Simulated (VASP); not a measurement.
# Ga2SeS (P-3m1) in VASP: further runs

The runs below take Ga2SeS through single point, with PBEsol.

Everything below comes from runs of VASP 6.6.1. Logs are shortened: lines on timing, memory, paths and dates and some standing lists are left out, and cuts for length are marked.

## Step 1: The cell of the first run

It takes space group P-3m1 (No. 164, trigonal). The conventional cell has a = 3.658 Å, b = 3.658 Å, c = 16.210 Å, α = 90.00°, β = 90.00°, γ = 120.00°. Ga (site symmetry 3m) has 1 Ga at 2.43 Å and 3 Se at 2.44 Å within 3.2 Å. Within 3.1 Å of Ga (site symmetry 3m) lie 3 S at 2.36 Å and 1 Ga at 2.43 Å. Se (site symmetry 3m) has 3 Ga at 2.44 Å within 3.2 Å. Within 3.1 Å of S (site symmetry 3m) lie 3 Ga at 2.36 Å.

## Step 2: Single point, PBEsol

INCAR reads:

```
SYSTEM = Ga2SeS
PREC     = Accurate       ! precision mode
ENCUT    = 520            ! plane-wave cutoff, eV
EDIFF    = 1E-7           ! SCF threshold, eV
ISMEAR   = 0              ! smearing method
SIGMA    = 0.05           ! smearing width, eV
LREAL    = .FALSE.        ! projectors in reciprocal space
LASPH    = .TRUE.         ! aspherical terms in the spheres
NELM     = 80             ! most SCF steps
ALGO     = Normal         ! electronic algorithm
ISIF     = 2              ! what is computed and relaxed
LWAVE    = .FALSE.        ! write WAVECAR
LCHARG   = .FALSE.        ! write CHGCAR
GGA      = PS             ! functional
NBANDS   = 48             ! bands
```

KPOINTS reads:

```
regular mesh
0
G
  8 8 2
  0 0 0
```

POSCAR reads:

```
Ga2SeS
1.0
   -3.6578411923      0.0000000000      0.0000000000
   -1.8289205962     -3.1677833955      0.0000000000
    0.0000000000      0.0000000000     16.2097551096
Ga Se S
4 2 2
Direct
    0.3333333333      0.3333333333      0.3188070060
    0.6666666667      0.6666666667      0.6811929940
    0.6666666667      0.6666666667      0.8313723775
    0.3333333333      0.3333333333      0.1686276225
    0.6666666667      0.6666666667      0.3936471576
    0.3333333333      0.3333333333      0.6063528424
    0.3333333333      0.3333333333      0.8957501319
    0.6666666667      0.6666666667      0.1042498681
```

Potentials or basis: VASP PAW PBE potentials, release 64 (Ga_d, Se, S).

Run with:

```console
> cat potpaw_PBE.64/Ga_d/POTCAR potpaw_PBE.64/Se/POTCAR potpaw_PBE.64/S/POTCAR > POTCAR
> mpirun -np 1 vasp_std > vasp.out
```

OUTCAR:

```text
SYSTEM = Ga2SeS
   PREC = Accurate
   ENCUT = 520
   EDIFF = 1E-7
   ISMEAR = 0
   LREAL = .FALSE.
   LASPH = .TRUE.
   NELM = 80
   ISIF = 2
   GGA = PS

 ion  position               nearest neighbor table
   1  0.333  0.333  0.319-   4 2.43   5 2.44   5 2.44   5 2.44
   2  0.667  0.667  0.681-   3 2.43   6 2.44   6 2.44   6 2.44
   3  0.667  0.667  0.831-   7 2.36   7 2.36   7 2.36   2 2.43
   4  0.333  0.333  0.169-   8 2.36   8 2.36   8 2.36   1 2.43
   5  0.667  0.667  0.394-   1 2.44   1 2.44   1 2.44
   6  0.333  0.333  0.606-   2 2.44   2 2.44   2 2.44
   7  0.333  0.333  0.896-   3 2.36   3 2.36   3 2.36
   8  0.667  0.667  0.104-   4 2.36   4 2.36   4 2.36

  LATTYP: Found a hexagonal cell.
 ALAT       =     3.6578411923
 C/A-ratio  =     4.4315087117

  Lattice vectors:

 A1 = (   1.8289205962,   3.1677833955,   0.0000000000)
 A2 = (  -3.6578411923,   0.0000000000,   0.0000000000)
 A3 = (   0.0000000000,   0.0000000000,  16.2097551096)

Analysis of symmetry for initial positions (statically):
=====================================================================
 Subroutine PRICEL returns:
 Original cell was already a primitive cell.

 Routine SETGRP: Setting up the symmetry group for a
 hexagonal supercell.

 Subroutine GETGRP returns: Found 12 space group operations
 (whereof 12 operations were pure point group operations)
 out of a pool of 24 trial point group operations.

The static configuration has the point symmetry D_3d.

Analysis of symmetry for dynamics (positions and initial velocities):
=====================================================================
 Subroutine PRICEL returns:
 Original cell was already a primitive cell.

 Routine SETGRP: Setting up the symmetry group for a
 hexagonal supercell.

 Subroutine GETGRP returns: Found 12 space group operations
 (whereof 12 operations were pure point group operations)
 out of a pool of 24 trial point group operations.

The dynamic configuration has the point symmetry D_3d.

 Subroutine INISYM returns: Found 12 space group operations
 (whereof 12 operations are pure point group operations),
 and found     1 'primitive' translations

----------------------------------------------------------------------------------------

                                     Primitive cell

  volume of cell :     187.8265

  direct lattice vectors                    reciprocal lattice vectors
    -3.657841192  0.000000000  0.000000000    -0.273385297  0.157839075  0.000000000
    -1.828920596 -3.167783395  0.000000000     0.000000000 -0.315678149  0.000000000
     0.000000000  0.000000000 16.209755110     0.000000000  0.000000000  0.061691247

  length of vectors
     3.657841192  3.657841192 16.209755110     0.315678149  0.315678149  0.061691247

  position of ions in fractional coordinates (direct lattice)
     0.333333333  0.333333333  0.318807006
     0.666666667  0.666666667  0.681192994
     0.666666667  0.666666667  0.831372378
     0.333333333  0.333333333  0.168627622
     0.666666667  0.666666667  0.393647158
     0.333333333  0.333333333  0.606352842
     0.333333333  0.333333333  0.895750132
     0.666666667  0.666666667  0.104249868

  ion indices of the primitive-cell ions
   primitive index   ion index
                 1           1
                 2           2
                 3           3
                 4           4
                 5           5
                 6           6
                 7           7
                 8           8

----------------------------------------------------------------------------------------

 KPOINTS: regular mesh

Automatic generation of k-mesh.
 Grid dimensions read from file:
 generate k-points for:    8    8    2

 Generating k-lattice:

  Cartesian coordinates                     Fractional coordinates (reciprocal lattice)
    -0.034173162  0.019729884  0.000000000     0.125000000  0.000000000  0.000000000
     0.000000000 -0.039459769  0.000000000     0.000000000  0.125000000  0.000000000
     0.000000000  0.000000000  0.030845623     0.000000000  0.000000000  0.500000000

  Length of vectors
     0.039459769  0.039459769  0.030845623

  Shift w.r.t. Gamma in fractional coordinates (k-lattice)
     0.000000000  0.000000000  0.000000000

 Subroutine IBZKPT returns following result:
 ===========================================

 Found     20 irreducible k-points:

 Following reciprocal coordinates:
            Coordinates               Weight
  0.000000  0.000000  0.000000      1.000000
  0.125000  0.000000  0.000000      6.000000
  0.250000  0.000000  0.000000      6.000000
  0.375000  0.000000  0.000000      6.000000
  0.500000  0.000000  0.000000      3.000000
  0.250000  0.125000  0.000000      6.000000
[... 12 lines left out ...]
  0.500000  0.250000  0.500000      6.000000
 -0.375000  0.250000  0.500000      6.000000
   k-points           NKPTS =     20   k-points in BZ     NKDIM =     20   number of bands    NBANDS=     48
   number of dos      NEDOS =    301   number of ions     NIONS =      8
   total plane-waves  NPLWV =  98784
   dimension x,y,z NGX =    28 NGY =   28 NGZ =  126
   dimension x,y,z NGXF=    56 NGYF=   56 NGZF=  252
   ions per type =               4   2   2
   NGX,Y,Z   is equivalent  to a cutoff of  12.73, 12.73, 12.92 a.u.
   NGXF,Y,Z  is equivalent  to a cutoff of  25.45, 25.45, 25.84 a.u.
 SYSTEM =  Ga2SeS
   PREC   = accura    normal or accurate (medium, high low for compatibility)
   ISTART =      0    job   : 0-new  1-cont  2-samecut
   ICHARG =      2    charge: 1-file 2-atom 10-const
   ISPIN  =      1    spin polarized calculation?
   LNONCOLLINEAR =      F non collinear calculations
   LSORBIT =      F    spin-orbit coupling
   LASPH  =      T    aspherical Exc in radial PAW
   ENCUT  =  520.0 eV  38.22 Ry    6.18 a.u.   6.80  6.80 30.14*2*pi/ulx,y,z
   NELM   =     80;   NELMIN=  2; NELMDL= -5     # of ELM steps
   EDIFF  = 0.1E-06   stopping-criterion for ELM
   LREAL  =      F    real-space projection
   EDIFFG = 0.1E-05   stopping-criterion for IOM
   NSW    =      0    number of steps for IOM
   IBRION =     -1    ionic relax: 0-MD 1-quasi-New 2-CG
   NFREE  =      0    steps in history (QN), initial steepest desc. (CG)
   ISIF   =      2    stress and relaxation
   ISYM   =      2    0-nonsym 1-usesym 2-fastsym
   POTIM  = 0.5000    time-step for ionic-motion
   TEBEG  =    0.0;   TEEND  =   0.0 temperature during run
   PSTRESS=    0.0 pullay stress
   NELECT =      76.0000    total number of electrons
   NUPDOWN=      -1.0000    fix difference up-down
   EMIN   =  10.00;   EMAX   =-10.00  energy-range for DOS
   EFERMI =   0.00;   METHOD = LEGACY
   ISMEAR =     0;   SIGMA  =   0.05  broadening in eV -4-tet -1-fermi 0-gaus
   EFERMI_NEDOS =   21; number of points for ismear=-14 and -15
   IALGO  =     38    algorithm
   IMIX   =      4    mixing-type and parameters
     AMIX     =   0.40;   BMIX     =  1.00
     AMIX_MAG =   1.60;   BMIX_MAG =  1.00
  volume/ion in A,a.u.               =      23.48       158.44
  Fermi-wavevector in a.u.,A,eV,Ry     =   1.210860  2.288193 19.948601  1.466181
  Thomas-Fermi vector in A             =   2.346393
   LORBIT       =      0    0 simple, 1 ext, 2 COOP (PROOUT), +10 PAW based schemes
   GGA     = PS    functional components
   LHFCALC =     F    Hartree Fock is set to
   AEXX    =    0.0000 exact exchange contribution
   IVDW    =     0    specifies the selected vdW correction
   LEPSILON=     F    determine dielectric tensor
   LRPA    =     F    only Hartree local field effects (RPA)
 non-spin polarized calculation
 Gauss-broadening in eV      SIGMA  =   0.05
  energy-cutoff  :      520.00
  volume of cell :      187.83
 maximum number of plane-waves:      5076
   NGX = 13   NGY = 13   NGZ = 61

 number of electron      75.9999984 magnetization

 Free energy of the ion-electron system (eV)
  ---------------------------------------------------
  ext. energy  EPLUGINS =         0.00000000
  ---------------------------------------------------
  free energy    TOTEN  =       -34.63109510 eV

  energy without entropy =      -34.63109510  energy(sigma->0) =      -34.63109510

 E-fermi :   3.4489     XC(G=0):  -9.4170

 val. band max:        3.1849265896   @ k =   0.0000   0.0000   0.0000
 cond. band min:       4.6170199341   @ k =   0.0000   0.0000   0.0000
 fundamental gap:      1.4320933445
 Fermi energy:         3.4489448573

 k-point     1 :       0.0000    0.0000    0.0000
  band No.  band energies     occupation
      1     -11.7104      2.00000
      2     -11.7087      2.00000
      3     -11.6067      2.00000
      4     -11.6067      2.00000
      5     -11.6066      2.00000
      6     -11.6066      2.00000
[... 40 lines left out ...]
     47       8.9743      0.00000
     48       8.9743      0.00000

 k-point     2 :       0.1250    0.0000    0.0000
  band No.  band energies     occupation
      1     -11.7307      2.00000
      2     -11.7270      2.00000
      3     -11.6319      2.00000
      4     -11.6304      2.00000
      5     -11.6001      2.00000
      6     -11.6000      2.00000
[... 40 lines left out ...]
     47       8.3965      0.00000
     48       8.6819      0.00000

 k-point     3 :       0.2500    0.0000    0.0000
  band No.  band energies     occupation
      1     -11.7914      2.00000
      2     -11.7857      2.00000
      3     -11.6429      2.00000
      4     -11.6419      2.00000
      5     -11.6002      2.00000
      6     -11.5926      2.00000
[... 856 lines left out ...]
     47       8.8825      0.00000
     48       9.1194      0.00000

 k-point    20 :      -0.3750    0.2500    0.5000
  band No.  band energies     occupation
      1     -11.8593      2.00000
      2     -11.8583      2.00000
      3     -11.6698      2.00000
      4     -11.6685      2.00000
      5     -11.6352      2.00000
      6     -11.6351      2.00000
[... 40 lines left out ...]
     47       8.9511      0.00000
     48       9.2519      0.00000

------------------------ aborting loop because EDIFF is reached ----------------------------------------

  FORCE on cell =-STRESS in cart. coord.  units (eV):
  Direction    XX          YY          ZZ          XY          YZ          ZX
  --------------------------------------------------------------------------------------
  -------------------------------------------------------------------------------------
  Total        0.0474972      0.0474972      0.0067036      0.0000000      0.0000000      0.0000000
  in kB        0.4051553      0.4051553      0.0571825      0.0000000      0.0000000      0.0000000
  external PRESSURE =       0.2891644 kB  Pullay stress =       0.0000000 kB

 VOLUME and BASIS-vectors are now :
 -----------------------------------------------------------------------------
  energy-cutoff  :      520.00
  volume of cell :      187.83
      direct lattice vectors                 reciprocal lattice vectors
    -3.657841192  0.000000000  0.000000000    -0.273385297  0.157839075  0.000000000
    -1.828920596 -3.167783395  0.000000000     0.000000000 -0.315678149  0.000000000
     0.000000000  0.000000000 16.209755110     0.000000000  0.000000000  0.061691247

 POSITION                                       TOTAL-FORCE (eV/Angst)
 -----------------------------------------------------------------------------------
     -1.82892     -1.05593      5.16778         0.000000     -0.000000     -0.024270
     -3.65784     -2.11186     11.04197        -0.000000      0.000000      0.024270
     -3.65784     -2.11186     13.47634        -0.000000     -0.000000     -0.008285
     -1.82892     -1.05593      2.73341         0.000000      0.000000      0.008285
     -3.65784     -2.11186      6.38092        -0.000000      0.000000      0.019969
     -1.82892     -1.05593      9.82883        -0.000000      0.000000     -0.019969
     -1.82892     -1.05593     14.51989        -0.000000      0.000000      0.003907
     -3.65784     -2.11186      1.68986        -0.000000      0.000000     -0.003907
 -----------------------------------------------------------------------------------
    total drift:                               -0.000000     -0.000000      0.000000

  FREE ENERGIE OF THE ION-ELECTRON SYSTEM (eV)
  ---------------------------------------------------
  free  energy   TOTEN  =       -34.6310951033 eV

  energy  without entropy=      -34.6310951033  energy(sigma->0) =      -34.63109510
```

It took 4.6 min on 1 thread of Intel Xeon 6975P-C (Granite Rapids), shared host; peak memory 0.39 GiB.

What came out:

```
Free energy            : -34.6311 eV
Pressure               : 0.0 GPa
Largest force          : 0.024 eV/Å
Band gap on the k mesh : 1.43 eV
```

Forces on the atoms (eV/Å):
```
Ga   0.000  0.000 -0.024
Ga   0.000  0.000  0.024
Ga   0.000  0.000 -0.008
Ga   0.000  0.000  0.008
Se   0.000  0.000  0.020
Se   0.000  0.000 -0.020
S    0.000  0.000  0.004
S    0.000  0.000 -0.004
```

Caveat: the PAW data sets were made with another functional, which shifts forces and pressure a little; this functional lacks dispersion, which binds the layers, so the pressure and a relaxed spacing across them are unreliable. A k mesh can miss the band edges.

## Step 3: Single point, PBEsol

INCAR reads:

```
ALGO     = Normal         # electronic algorithm
EDIFF    = 1E-6           # SCF threshold, eV
ENCUT    = 520            # plane-wave cutoff, eV
GGA      = PS             # functional
ISIF     = 2              # what is computed and relaxed
ISMEAR   = 0              # smearing method
LASPH    = True           # aspherical terms in the spheres
LCHARG   = False          # write CHGCAR
LREAL    = False          # projectors in reciprocal space
LWAVE    = False          # write WAVECAR
NBANDS   = 48             # bands
NELM     = 100            # most SCF steps
PREC     = Accurate       # precision mode
SIGMA    = 0.02           # smearing width, eV
```

KPOINTS reads:

```
k-points
0
Gamma
  12 12 2
```

POSCAR reads:

```
Ga2SeS
1.0
    3.6578411923      0.0000000000      0.0000000000
   -1.8289205961      3.1677833955      0.0000000000
    0.0000000000      0.0000000000     16.2097551096
Ga Se S
4 2 2
Direct
    0.3333333333      0.6666666667      0.3188070060
    0.6666666667      0.3333333333      0.6811929940
    0.6666666667      0.3333333333      0.8313723775
    0.3333333333      0.6666666667      0.1686276225
    0.6666666667      0.3333333333      0.3936471576
    0.3333333333      0.6666666667      0.6063528424
    0.3333333333      0.6666666667      0.8957501319
    0.6666666667      0.3333333333      0.1042498681
```

Potentials or basis: VASP PAW PBE potentials, release 64 (Ga_d, Se, S).

Run with:

```console
> cat potpaw_PBE.64/Ga_d/POTCAR potpaw_PBE.64/Se/POTCAR potpaw_PBE.64/S/POTCAR > POTCAR
> mpirun -np 1 vasp_std > vasp.out
```

Run time: 8.1 min. Hardware: 1 thread of Intel Xeon 6975P-C (Granite Rapids), shared host; peak memory 0.47 GiB.

It converged, with:

* Free energy: -34.6340 eV
* Pressure: 0.0 GPa
* Largest force: 0.025 eV/Å
* Band gap on the k mesh: 1.43 eV

Forces in eV/Å, atoms in the order of the input:
```
Ga   0.000  0.000 -0.025
Ga   0.000  0.000  0.025
Ga   0.000  0.000 -0.008
Ga   0.000  0.000  0.008
Se   0.000  0.000  0.021
Se   0.000  0.000 -0.021
S    0.000  0.000  0.004
S    0.000  0.000 -0.004
```

Levels at points of the mesh, in eV from the valence-band top:
| k point | band 35 | band 36 | band 37 | band 38 | band 39 | band 40 | band 41 | band 42 |
| --- | --- | --- | --- | --- | --- | --- | --- | --- |
| (0.00, 0.00, 0.00) | -0.73 | -0.65 | -0.65 | 0.00 | 1.43 | 2.05 | 2.84 | 2.87 |
| (0.50, 0.00, 0.00) | -2.15 | -2.07 | -2.03 | -1.68 | 1.55 | 1.60 | 2.02 | 2.25 |
| (0.00, 0.00, 0.50) | -0.69 | -0.66 | -0.65 | -0.65 | 1.76 | 1.92 | 2.76 | 2.90 |
| (0.50, 0.00, 0.50) | -2.15 | -2.03 | -1.91 | -1.86 | 1.64 | 1.77 | 1.89 | 2.09 |

Caveat: the PAW data sets were made with another functional, which shifts forces and pressure a little; this functional lacks dispersion, which binds the layers, so the pressure and a relaxed spacing across them are unreliable. A k mesh can miss the band edges.
